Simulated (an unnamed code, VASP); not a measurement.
# ZrO2: VASP beside the unnamed code, part 3 of 3

Aim: how closely do two programs agree when they are given the same cell, functional and k mesh? Of the first pair: The cell is taken from a series of runs on this material, whose earlier steps may have relaxed, scaled, displaced or heated it; both programs get it as it stands.

VASP 6.6.1 and the unnamed code.

So far: Set-up; the unnamed code: relaxation of cell and atoms, PBEsol; VASP: relaxation of cell and atoms, PBEsol; Side by side.

## Step 5: unnamed code: relaxation, PBEsol

Level of this step: the unnamed code beside VASP: Kohn-Sham DFT, plane waves, PBEsol (unnamed code).

This run makes the geometry at which the two programs are then compared.

The structure compared here is the end of the unnamed-code relaxation.

The input, input.yaml:

```yaml
crystal:
  lattice:
    - [5.1278250281, 0.0, -0.0175184013]
    - [0.0, 5.2114257697, 0.0]
    - [-0.8659381819, 0.0, 5.2242298354]
  atoms:
    - { symbol: Zr, position: [0.2771570429, 0.0432543277, 0.209462043] }
    - { symbol: Zr, position: [0.7228429571, 0.5432543277, 0.290537957] }
    - { symbol: Zr, position: [0.7228429571, 0.9567456723, 0.790537957] }
    - { symbol: Zr, position: [0.2771570429, 0.4567456723, 0.709462043] }
    - { symbol: O, position: [0.0700269596, 0.3365514602, 0.3412730398] }
    - { symbol: O, position: [0.9299730404, 0.8365514602, 0.1587269602] }
    - { symbol: O, position: [0.9299730404, 0.6634485398, 0.6587269602] }
    - { symbol: O, position: [0.0700269596, 0.1634485398, 0.8412730398] }
    - { symbol: O, position: [0.4486463157, 0.757720988, 0.479541786] }
    - { symbol: O, position: [0.5513536843, 0.257720988, 0.020458214] }
    - { symbol: O, position: [0.5513536843, 0.242279012, 0.520458214] }
    - { symbol: O, position: [0.4486463157, 0.742279012, 0.979541786] }
kpoints:
  mp_grid: { grid: [6, 6, 6] }
scf:
  occupations: { method: fermi_dirac, width: 0.02 }
hamiltonian:
  xc: pbesol
  pseudopotentials: { kind: paw, paw: { folder: soft_1 }, xc_functional: pbe }
basis:
  ecutwfc: 600
output:
  forces: true
  stress: true
relax:
  f_tol: 0.005
  max_steps: 70
  cell: { stress_tol: 0.02, p_target: 5 }
```

The run is started by

```bash
$ dft run input.yaml --threads 4 --pin off --max-ram 10240MiB --backend cpu --events-out ev --progress --plain --runs-dir out
```

Numbers of over 12 decimals in the logs are rounded to 6 here.

The log of the run:

```text
[...]
Crystal: 12 atoms, lattice volume = 139.529 Å³
Basis set: ecut = 600 eV, 4651 PW (Γ), exchange–correlation on 90×90×90 points (8 copies of the dense FFT grid, shifted against one another)
Bands: 60, of which v1, the nominal top of the filled ones, is band 48 counted from 1 (47 counted from 0)
Symmetry: 4 space group operations
[...]
k-points: 80 of 216
[...]
- { symbol: O, position: [0.081905, 0.358480, 0.322476] }
    - { symbol: O, position: [0.918095, 0.858480, 0.177524] }
    - { symbol: O, position: [0.918095, 0.641520, 0.677524] }
    - { symbol: O, position: [0.081905, 0.141520, 0.822476] }
    - { symbol: O, position: [0.445403, 0.759991, 0.484428] }
    - { symbol: O, position: [0.554597, 0.259991, 0.015572] }
    - { symbol: O, position: [0.554597, 0.240009, 0.515572] }
    - { symbol: O, position: [0.445403, 0.740009, 0.984428] }
[key lines of the parts left out:]
SCF converged after 6 iterations
Free energy (F): -21023.174112 eV
Fermi energy:    12.769498 eV
P = ⅓ Tr σ = 5.0001 GPa (50.001 kbar)
```

Together with a second run for the bands (not shown), it took 2.5 min on 4 threads of Arm Neoverse V1, shared host.

## Step 6: VASP: single point, PBEsol

The same cell, functional, mesh and smearing now go to VASP, with its own data sets.

The input, INCAR:

```
SYSTEM = ZrO2
PREC = Accurate
ENCUT = 600
EDIFF = 1E-06
NELM = 120
ISMEAR = -1
SIGMA = 0.02
LREAL = .FALSE.
ALGO = Normal
GGA = PS
NBANDS = 60
LASPH = .TRUE.
LORBIT = 11
LWAVE = .FALSE.
LCHARG = .FALSE.
ISIF = 2
GGA_COMPAT = .FALSE.
EFERMI = MIDGAP
KPAR = 2
```

The input, POSCAR:

```
ZrO2
1.0
    5.0531128842      0.0000000000      0.0230381018
    0.0000000000      5.2131268358      0.0000000000
   -0.8123618436      0.0000000000      5.1190545427
Zr O
4 8
Direct
    0.2775121250      0.0411532365      0.2104930675
    0.7224878750      0.5411532365      0.2895069325
    0.7224878750      0.9588467635      0.7895069325
    0.2775121250      0.4588467635      0.7104930675
    0.0819051927      0.3584801377      0.3224758731
    0.9180948073      0.8584801377      0.1775241269
    0.9180948073      0.6415198623      0.6775241269
    0.0819051927      0.1415198623      0.8224758731
    0.4454025157      0.7599911170      0.4844279650
    0.5545974843      0.2599911170      0.0155720350
    0.5545974843      0.2400088830      0.5155720350
    0.4454025157      0.7400088830      0.9844279650
```

The input, KPOINTS:

```
Automatic mesh
0
Gamma
6 6 6
0 0 0
```

Potentials, in the order of the species: Zr_sv and O (PBE family, release 64).

The run is started by

```bash
$ mpirun -np 2 vasp_std
```

The log of the run:

```text
[banner, memory and clock lines left out]
running    2 mpi-ranks, on    1 nodes
[...]
[... a notice as in an earlier step ...]

 LDA part: xc-table for (Slater+PW92), standard interpolation
 POSCAR, INCAR and KPOINTS ok, starting setup
[...]
entering main loop
       N       E                     dE             d eps       ncg     rms          rms(c)
DAV:   1     0.102365606933E+04    0.10237E+04   -0.58563E+04  9600   0.183E+03
DAV:   2    -0.505366878434E+02   -0.10742E+04   -0.10303E+04 11368   0.489E+02
DAV:   3    -0.135487899189E+03   -0.84951E+02   -0.84427E+02 12744   0.131E+02
DAV:   4    -0.141443852606E+03   -0.59560E+01   -0.59497E+01 15264   0.276E+01
[...]
DAV:  13    -0.120194791206E+03    0.19933E-04   -0.22252E-04 10912   0.767E-02    0.325E-02
DAV:  14    -0.120194788308E+03    0.28977E-05   -0.30944E-05 11248   0.299E-02    0.750E-03
DAV:  15    -0.120194788871E+03   -0.56310E-06   -0.20510E-06  7848   0.745E-03
   1 F= -.12019479E+03 E0= -.12019479E+03  d E =0.000000E+00
```

Parts of OUTCAR (step 6):

```text
  Total        4.5517332      4.5098267      4.4287428      0.0000000      0.0000000      0.0593362
  in kB       54.0413542     53.5438109     52.5811267      0.0000000      0.0000000      0.7044808
  external PRESSURE =      53.3887639 kB  Pullay stress =       0.0000000 kB

 POSITION                                       TOTAL-FORCE (eV/Angst)
 -----------------------------------------------------------------------------------
      1.23130      0.21454      1.08392         0.026011     -0.011214      0.005349
      3.41563      2.82110      1.49865        -0.026011     -0.011214     -0.005349
      3.00945      4.99859      4.05817        -0.026011      0.011214     -0.005349
      0.82512      2.39203      3.64345         0.026011      0.011214      0.005349
      0.15191      1.86880      1.65266         0.011578      0.001752     -0.005926
      4.49502      4.47537      0.92991        -0.011578      0.001752      0.005926
      4.08884      3.34432      3.48943        -0.011578     -0.001752      0.005926
     -0.25427      0.73776      4.21219         0.011578     -0.001752     -0.005926
      1.85714      3.96193      2.49007        -0.009682     -0.002476      0.007029
      2.78979      1.35537      0.09249         0.009682     -0.002476     -0.007029
      2.38361      1.25120      2.65202         0.009682      0.002476     -0.007029
      1.45096      3.85776      5.04960        -0.009682      0.002476      0.007029
 -----------------------------------------------------------------------------------
    total drift:                                0.000000      0.000000     -0.000000

  FREE ENERGIE OF THE ION-ELECTRON SYSTEM (eV)
  ---------------------------------------------------
  free  energy   TOTEN  =      -120.1947888713 eV

  energy  without entropy=     -120.1947888713  energy(sigma->0) =     -120.19478887

[... 1 part as in an earlier step ...]

[... 2 further parts left out ...]
[key lines of the parts left out:]
E-fermi :   7.9859
```

The run ends at a pressure of 5.34 GPa, with forces up to 0.029 eV/Å.

## Step 7: Differences

What differs besides the data sets and the points named for the pairs above, as far as they apply: the unnamed code's pressure holds a Pulay correction, VASP's none. Total energies have different zeros and are not compared.

Compared:

```
              quantity  unnamed  VASP  difference
        pressure (GPa)    5.00   5.34       -0.34
gap on the k mesh (eV)   3.810  3.801      +0.009
```

The largest component of a force difference here is 25 meV/Å. A gap on the mesh is an upper bound, since the band edges may lie between its points.

## Step 8: Outcome

| Item | Value |
| --- | --- |
| difference in volume (relaxation of cell and atoms, PBEsol) | -0.091 % |
| difference in gap on the k mesh (single point, PBEsol) | 0.0093 eV |
| r.m.s. force difference (single point, PBEsol) | 11 meV/Å |

**Reading.** The r.m.s. force difference is 11 meV/Å (single point, PBEsol), within the 12 meV/Å picked in this series as the mark of a large difference. VASP runs on this material, other cells and data sets included, that failed, so that no pair exists: relaxation of cell and atoms, PBEsol (timeout). Such differences can come from data sets, numerical settings and the points named under the comparisons, not from the functional's error against experiment.

[Lines on the potential files, build, host, timing and source positions are cut from VASP's logs without a mark.]

[Logs are printed without paths, hosts, clocks, repeated set-up lines and the standing remarks that a program may print on its own settings, such as how far it seeks lower states.]

[Hosts, paths, dates, database ids (printed as entryN), source tags and the programs' standing remarks are cut or masked in the printed files.]

[VASP runs that did not converge can be left out without a line of their own.]
